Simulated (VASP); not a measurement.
# Mg2Sn3O8 (P6_3mc) in VASP: electric field gradients with r2SCAN

Aim: the electric field gradients of Mg2Sn3O8 with r2SCAN.

Program: VASP 6.6.1. These are calculated values, not measurements. Logs are shortened: lines on timing, memory, paths and dates and some standing lists are left out, and cuts for length are marked.

**1. The cell of the first run**

The structure is hexagonal, space group P6_3mc (No. 186). The conventional cell has a = 6.318 Å, b = 6.318 Å, c = 9.543 Å, α = 90.00°, β = 90.00°, γ = 120.00°. Within 2.8 Å of Mg (site symmetry 3m) lie 6 O at 2.09 to 2.22 Å. Mg (site symmetry 3m) has 4 O at 2.05 to 2.09 Å within 2.7 Å. Sn (site symmetry m) has 6 O at 2.07 to 2.17 Å within 2.7 Å. O (site symmetry m) has 2 Sn at 2.07 Å and 2 Mg at 2.09 to 3.08 Å and 12 O at 2.77 to 3.30 Å within 3.3 Å. O (site symmetry m) has 2 Mg at 2.05 to 2.22 Å and 2 Sn at 2.13 Å within 2.7 Å. Within 2.8 Å of O (site symmetry 3m) lie 3 Sn at 2.10 Å and 3 O at 2.77 Å. O (site symmetry 3m) has 1 Mg at 2.09 Å and 3 Sn at 2.17 Å and 3 O at 2.87 Å within 2.9 Å.

**2. Electric field gradients, r2SCAN**

POSCAR reads:

```
Mg2Sn3O8
1.0
    6.3184680862      0.0000000000      0.0000000000
   -3.1592340431      5.4719538756      0.0000000000
    0.0000000000      0.0000000000      9.5430460000
Mg Sn O
4 6 16
Direct
    0.3333333333      0.6666666667      0.5304330000
    0.6666666667      0.3333333333      0.0304330000
    0.3333333333      0.6666666667      0.9054140000
    0.6666666667      0.3333333333      0.4054140000
    0.8355075000      0.1644925000      0.7442630000
    0.1644925000      0.3289850000      0.2442630000
    0.3289850000      0.1644925000      0.7442630000
    0.6710150000      0.8355075000      0.2442630000
    0.1644925000      0.8355075000      0.2442630000
    0.8355075000      0.6710150000      0.7442630000
    0.1698959950      0.3397919900      0.6428790000
    0.8301040050      0.1698959950      0.1428790000
    0.3397919900      0.1698959950      0.1428790000
    0.6602080100      0.8301040050      0.6428790000
    0.1698959950      0.8301040050      0.6428790000
    0.8301040050      0.6602080100      0.1428790000
    0.4817609950      0.9635219900      0.3714500000
    0.5182390050      0.4817609950      0.8714500000
    0.9635219900      0.4817609950      0.8714500000
    0.0364780100      0.5182390050      0.3714500000
    0.0000000000      0.0000000000      0.8577790000
    0.0000000000      0.0000000000      0.3577790000
    0.6666666667      0.3333333333      0.6241010000
    0.4817609950      0.5182390050      0.3714500000
    0.5182390050      0.0364780100      0.8714500000
    0.3333333333      0.6666666667      0.1241010000
```

INCAR.step1 reads:

```
PREC = Accurate ; ENCUT = 520
ISMEAR = -1 ; SIGMA = 0.02
LREAL = Auto ; LASPH = True
NELM = 100 ; NBANDS = 113
GGA = PE ; ALGO = Normal
EDIFF = 1E-4 ; LWAVE = True
LCHARG = False
```

INCAR.step2 reads:

```
PREC = Accurate ; ENCUT = 520
EDIFF = 1E-8 ; ISMEAR = -1
SIGMA = 0.02 ; LREAL = Auto
LASPH = True ; NELM = 100
ALGO = Normal ; ISIF = 2
LWAVE = False ; LCHARG = False
METAGGA = R2SCAN ; LMIXTAU = True
LEFG = True ; NBANDS = 113
ISTART = 1
```

KPOINTS reads:

```
Automatic mesh
0
Gamma
  5 5 3
```

Potentials or basis: VASP PAW PBE potentials, release 64 (Mg, Sn_d, O).

Run with:

```
$ cat potpaw_PBE.64/Mg/POTCAR potpaw_PBE.64/Sn_d/POTCAR potpaw_PBE.64/O/POTCAR > POTCAR
$ cp INCAR.step1 INCAR
$ mpirun -np 1 vasp_std > vasp.out
$ cp INCAR.step2 INCAR
$ mpirun -np 1 vasp_std > vasp.out
```

OUTCAR:

```text
PREC = Accurate
   ENCUT = 520
   EDIFF = 1E-8
   ISMEAR = -1
   LREAL = Auto
   LASPH = True
   NELM = 100
   ISIF = 2
   METAGGA = R2SCAN
   ISTART = 1

 ion  position               nearest neighbor table
   1  0.333  0.667  0.530-  15 2.09  11 2.09  14 2.09  17 2.22  20 2.22  24 2.22   9 3.30   6 3.30
                             8 3.30   3 3.58
   2  0.667  0.333  0.030-  12 2.09  16 2.09  13 2.09  25 2.22  19 2.22  18 2.22   5 3.30  10 3.30
                             7 3.30   4 3.58
   3  0.333  0.667  0.905-  25 2.05  19 2.05  18 2.05  26 2.09   7 3.51  10 3.51   5 3.51   5 3.51
                             7 3.51  10 3.51   1 3.58
   4  0.667  0.333  0.405-  17 2.05  20 2.05  24 2.05  23 2.09   8 3.51   6 3.51   9 3.51   9 3.51
                             8 3.51   6 3.51   2 3.58
   5  0.836  0.164  0.744-  14 2.07  11 2.07  21 2.10  19 2.13  25 2.13  23 2.17  10 3.12   7 3.12
                            10 3.20   7 3.20   2 3.30   3 3.51   3 3.51
   6  0.164  0.329  0.244-  12 2.07  13 2.07  22 2.10  20 2.13  24 2.13  26 2.17   8 3.12   9 3.12
                             8 3.20   9 3.20   1 3.30   4 3.51   4 3.51
   7  0.329  0.164  0.744-  15 2.07  11 2.07  21 2.10  18 2.13  25 2.13  23 2.17  10 3.12   5 3.12
                            10 3.20   5 3.20   2 3.30   3 3.51   3 3.51
   8  0.671  0.836  0.244-  12 2.07  16 2.07  22 2.10  24 2.13  17 2.13  26 2.17   6 3.12   9 3.12
                             6 3.20   9 3.20   1 3.30   4 3.51   4 3.51
   9  0.164  0.836  0.244-  13 2.07  16 2.07  22 2.10  20 2.13  17 2.13  26 2.17   6 3.12   8 3.12
[... 5 lines left out ...]
  13  0.340  0.170  0.143-   9 2.07   6 2.07   2 2.09
  14  0.660  0.830  0.643-   5 2.07  10 2.07   1 2.09
  15  0.170  0.830  0.643-   7 2.07  10 2.07   1 2.09
  16  0.830  0.660  0.143-   9 2.07   8 2.07   2 2.09
  17  0.482  0.964  0.371-   4 2.05   8 2.13   9 2.13   1 2.22
  18  0.518  0.482  0.871-   3 2.05   7 2.13  10 2.13   2 2.22
  19  0.964  0.482  0.871-   3 2.05   5 2.13  10 2.13   2 2.22
  20  0.036  0.518  0.371-   4 2.05   9 2.13   6 2.13   1 2.22
  21  0.000  0.000  0.858-  10 2.10   7 2.10   5 2.10
  22  0.000  0.000  0.358-   6 2.10   8 2.10   9 2.10
  23  0.667  0.333  0.624-   4 2.09   5 2.17  10 2.17   7 2.17
  24  0.482  0.518  0.371-   4 2.05   8 2.13   6 2.13   1 2.22
  25  0.518  0.036  0.871-   3 2.05   7 2.13   5 2.13   2 2.22
  26  0.333  0.667  0.124-   3 2.09   9 2.17   6 2.17   8 2.17

  LATTYP: Found a hexagonal cell.
 ALAT       =     6.3184680862
 C/A-ratio  =     1.5103417268

  Lattice vectors:

 A1 = (   6.3184680862,   0.0000000000,   0.0000000000)
 A2 = (  -3.1592340431,   5.4719538756,   0.0000000000)
 A3 = (   0.0000000000,   0.0000000000,   9.5430460000)

Analysis of symmetry for initial positions (statically):
=====================================================================
 Subroutine PRICEL returns:
 Original cell was already a primitive cell.

 Routine SETGRP: Setting up the symmetry group for a
 hexagonal supercell.

 Subroutine GETGRP returns: Found 12 space group operations
 (whereof  6 operations were pure point group operations)
 out of a pool of 24 trial point group operations.

The static configuration has the point symmetry C_3v.
 The point group associated with its full space group is C_6v.

Analysis of symmetry for dynamics (positions and initial velocities):
=====================================================================
 Subroutine PRICEL returns:
 Original cell was already a primitive cell.

 Routine SETGRP: Setting up the symmetry group for a
 hexagonal supercell.

 Subroutine GETGRP returns: Found 12 space group operations
 (whereof  6 operations were pure point group operations)
 out of a pool of 24 trial point group operations.

The dynamic configuration has the point symmetry C_3v.
 The point group associated with its full space group is C_6v.

 Subroutine INISYM returns: Found 12 space group operations
 (whereof  6 operations are pure point group operations),
 and found     1 'primitive' translations

----------------------------------------------------------------------------------------

[... 134 lines left out ...]
   TEBEG  =    0.0;   TEEND  =   0.0 temperature during run
   PSTRESS=    0.0 pullay stress
   NELECT =     188.0000    total number of electrons
   NUPDOWN=      -1.0000    fix difference up-down
   EMIN   =  10.00;   EMAX   =-10.00  energy-range for DOS
   EFERMI =   0.00;   METHOD = LEGACY
   ISMEAR =    -1;   SIGMA  =   0.02  broadening in eV -4-tet -1-fermi 0-gaus
   EFERMI_NEDOS =   21; number of points for ismear=-14 and -15
   IALGO  =     38    algorithm
   IMIX   =      4    mixing-type and parameters
     AMIX     =   0.40;   BMIX     =  1.00
     AMIX_MAG =   1.60;   BMIX_MAG =  1.00
  volume/ion in A,a.u.               =      12.69        85.64
  Fermi-wavevector in a.u.,A,eV,Ry     =   1.357210  2.564755 25.062188  1.842019
  Thomas-Fermi vector in A             =   2.484148
   LORBIT       =      0    0 simple, 1 ext, 2 COOP (PROOUT), +10 PAW based schemes
   METAGGA = R2SCAN    functional components
   LHFCALC =     F    Hartree Fock is set to
   AEXX    =    0.0000 exact exchange contribution
   IVDW    =     0    specifies the selected vdW correction
   LEPSILON=     F    determine dielectric tensor
   LRPA    =     F    only Hartree local field effects (RPA)
 non-spin polarized calculation
  energy-cutoff  :      520.00
  volume of cell :      329.94
 maximum number of plane-waves:      8921
 NGX is ok and might be reduce to    48
   NGX = 23   NGY = 23   NGZ = 35

 number of electron     188.0000022 magnetization

 Free energy of the ion-electron system (eV)
  ---------------------------------------------------
  ext. energy  EPLUGINS =         0.00000000
  ---------------------------------------------------
  free energy    TOTEN  =      -316.57217036 eV

  energy without entropy =     -316.57217036  energy(sigma->0) =     -316.57217036

 E-fermi :   4.0027     XC(G=0): -11.0947

 val. band max:        3.4721066301   @ k =   0.0000   0.0000   0.0000
 cond. band min:       5.9850621622   @ k =   0.0000   0.0000   0.0000
 fundamental gap:      2.5129555321
 Fermi energy:         4.0026724685

 k-point     1 :       0.0000    0.0000    0.0000
  band No.  band energies     occupation
      1     -18.0010      2.00000
      2     -17.9939      2.00000
      3     -17.5998      2.00000
      4     -17.5998      2.00000
      5     -17.5925      2.00000
      6     -17.5925      2.00000
[... 1079 lines left out ...]
    105      12.2970      0.00000
    106      12.4812      0.00000
 [bands above 106 left out]

------------------------ aborting loop because EDIFF is reached ----------------------------------------

  FORCE on cell =-STRESS in cart. coord.  units (eV):
  Direction    XX          YY          ZZ          XY          YZ          ZX
  --------------------------------------------------------------------------------------
  -------------------------------------------------------------------------------------
  Total      -13.7902101    -13.7902101    -12.9222417      0.0000000      0.0000000      0.0000000
  in kB      -66.9638206    -66.9638205    -62.7490568      0.0000000      0.0000000      0.0000000
  external PRESSURE =     -65.5588993 kB  Pullay stress =       0.0000000 kB

 VOLUME and BASIS-vectors are now :
 -----------------------------------------------------------------------------
  energy-cutoff  :      520.00
  volume of cell :      329.94
      direct lattice vectors                 reciprocal lattice vectors
     6.318468086  0.000000000  0.000000000     0.158266210  0.091375039  0.000000000
    -3.159234043  5.471953876  0.000000000     0.000000000  0.182750078  0.000000000
     0.000000000  0.000000000  9.543046000     0.000000000  0.000000000  0.104788345

 POSITION                                       TOTAL-FORCE (eV/Angst)
 -----------------------------------------------------------------------------------
     -0.00000      3.64797      5.06195         0.000000      0.000000      0.017715
      3.15923      1.82398      0.29042         0.000000      0.000000      0.017715
     -0.00000      3.64797      8.64041         0.000000      0.000000      0.037356
      3.15923      1.82398      3.86888         0.000000      0.000000      0.037356
      4.75946      0.90010      7.10254         0.056707     -0.032740      0.064447
      0.00000      1.80019      2.33101        -0.000000     -0.065480      0.064447
[... 18 lines left out ...]
      3.15923      0.19961      8.31629        -0.000000      0.130197     -0.255148
     -0.00000      3.64797      1.18430         0.000000      0.000000      0.298346
 -----------------------------------------------------------------------------------
    total drift:                               -0.000000     -0.000002      0.048632

  FREE ENERGIE OF THE ION-ELECTRON SYSTEM (eV)
  ---------------------------------------------------
  free  energy   TOTEN  =      -316.5721703588 eV

  energy  without entropy=     -316.5721703588  energy(sigma->0) =     -316.57217036

 Electric field gradients (V/A^2)
---------------------------------------------------------------------
 ion       V_xx      V_yy      V_zz      V_xy      V_xz      V_yz
---------------------------------------------------------------------
   1       0.628     0.628    -1.257     0.000     0.000    -0.000
   2       0.628     0.628    -1.257     0.000    -0.000     0.000
   3      -5.771    -5.771    11.542    -0.000    -0.000     0.000
   4      -5.771    -5.771    11.542    -0.000     0.000    -0.000
   5     -27.602   -46.343    73.945   -16.230    42.664   -24.632
   6     -55.712   -18.232    73.944    -0.001     0.000   -49.264
[... 18 lines left out ...]
  25      41.216   -31.118   -10.098    -0.001     0.000   -36.175
  26      11.527    11.527   -23.054    -0.000     0.000    -0.000
---------------------------------------------------------------------

 Electric field gradients after diagonalization (V/A^2)
 (convention: |V_zz| > |V_xx| > |V_yy|)
----------------------------------------------------------------------
 ion       V_xx      V_yy      V_zz     asymmetry (V_yy - V_xx)/ V_zz
----------------------------------------------------------------------
   1       0.628     0.628    -1.257       0.000
   2       0.628     0.628    -1.257       0.000
   3      -5.771    -5.771    11.542       0.000
   4      -5.771    -5.771    11.542       0.000
   5     -55.714   -39.605    95.318       0.169
   6     -55.712   -39.605    95.318       0.169
[... 18 lines left out ...]
  25      41.216    17.063   -58.279       0.414
  26      11.527    11.527   -23.054       0.000
----------------------------------------------------------------------

           NMR quadrupolar parameters

 Cq : quadrupolar parameter    Cq=e*Q*V_zz/h
 eta: asymmetry parameters     (V_yy - V_xx)/ V_zz
 Q  : nuclear electric quadrupole moment in mb (millibarn)
----------------------------------------------------------------------
 ion       Cq(MHz)       eta       Q (mb)
----------------------------------------------------------------------
   1      -0.003       0.000       1.000
   2      -0.003       0.000       1.000
   3       0.028       0.000       1.000
   4       0.028       0.000       1.000
   5       0.230       0.169       1.000
   6       0.230       0.169       1.000
[... 18 lines left out ...]
  25      -0.141       0.414       1.000
  26      -0.056       0.000       1.000
----------------------------------------------------------------------
```

Wall time 22 min (1 thread of Intel Xeon 6975P-C (Granite Rapids), shared host); peak memory 0.59 GiB.

Results:

```yaml
Free_energy: -316.5722 eV
Pressure: -6.6 GPa
Largest_force: 0.461 eV/Å
Band_gap_on_the_k_mesh: 2.51 eV
Largest_electric_field_gradient_by_atom: Mg -1.3, +11.5 (each value once); Sn +95.3; O -89.4, -58.3, -50.0, -23.1 (each value once) V/Å²
```

Forces on the atoms (eV/Å):
```
Mg   0.000  0.000  0.018
Mg   0.000  0.000  0.018
Mg   0.000  0.000  0.037
Mg   0.000  0.000  0.037
Sn   0.057 -0.033  0.064
Sn   0.000 -0.065  0.064
Sn  -0.057 -0.033  0.064
Sn   0.057  0.033  0.064
Sn  -0.057  0.033  0.064
Sn   0.000  0.065  0.064
O    0.000 -0.214  0.227
O    0.185 -0.107  0.227
O   -0.185 -0.107  0.227
O    0.185  0.107  0.227
O   -0.185  0.107  0.227
O    0.000  0.214  0.227
O    0.000 -0.130 -0.255
O    0.113 -0.065 -0.255
O   -0.113 -0.065 -0.255
O    0.113  0.065 -0.255
O    0.000  0.000 -0.461
O    0.000  0.000 -0.461
O    0.000  0.000  0.298
O   -0.113  0.065 -0.255
O    0.000  0.130 -0.255
O    0.000  0.000  0.298
```

Stress tensor (GPa, compression positive):
```
-6.70  0.00  0.00
 0.00 -6.70  0.00
 0.00  0.00 -6.27
```

Levels at points of the mesh, in eV from the valence-band top:
```
           k point  band 91  band 92  band 93  band 94  band 95  band 96  band 97  band 98
(0.00, 0.00, 0.00)    -0.23    -0.16     0.00     0.00     2.51     4.23     5.66     5.66
```

Electric field gradients, principal values (V/Å²):
```
 atom    least   middle  greatest (by size)
 1 Mg    0.628    0.628              -1.257
 2 Mg    0.628    0.628              -1.257
 3 Mg   -5.771   -5.771              11.542
 4 Mg   -5.771   -5.771              11.542
 5 Sn  -39.605  -55.714              95.318
 6 Sn  -39.605  -55.712              95.318
 7 Sn  -39.605  -55.712              95.318
 8 Sn  -39.605  -55.712              95.318
 9 Sn  -39.605  -55.714              95.318
10 Sn  -39.605  -55.712              95.318
 11 O   17.244   72.128             -89.372
 12 O   17.244   72.128             -89.371
 13 O   17.244   72.128             -89.372
 14 O   17.244   72.128             -89.372
 15 O   17.244   72.128             -89.371
 16 O   17.244   72.128             -89.372
 17 O   17.063   41.216             -58.279
 18 O   17.062   41.217             -58.279
 19 O   17.063   41.216             -58.279
 20 O   17.063   41.216             -58.279
 21 O   25.007   25.009             -50.015
 22 O   25.007   25.009             -50.015
 23 O   11.527   11.527             -23.054
 24 O   17.062   41.217             -58.279
 25 O   17.063   41.216             -58.279
 26 O   11.527   11.527             -23.054
```

Caveat: the cell stands under tension; without QUAD_EFG the Cq values of the log hold for a quadrupole moment of 1 mb, not for the nuclei; the PAW data sets were made with another functional, which shifts forces and pressure a little; spin-orbit coupling is left out, which moves the levels of the heavy elements.
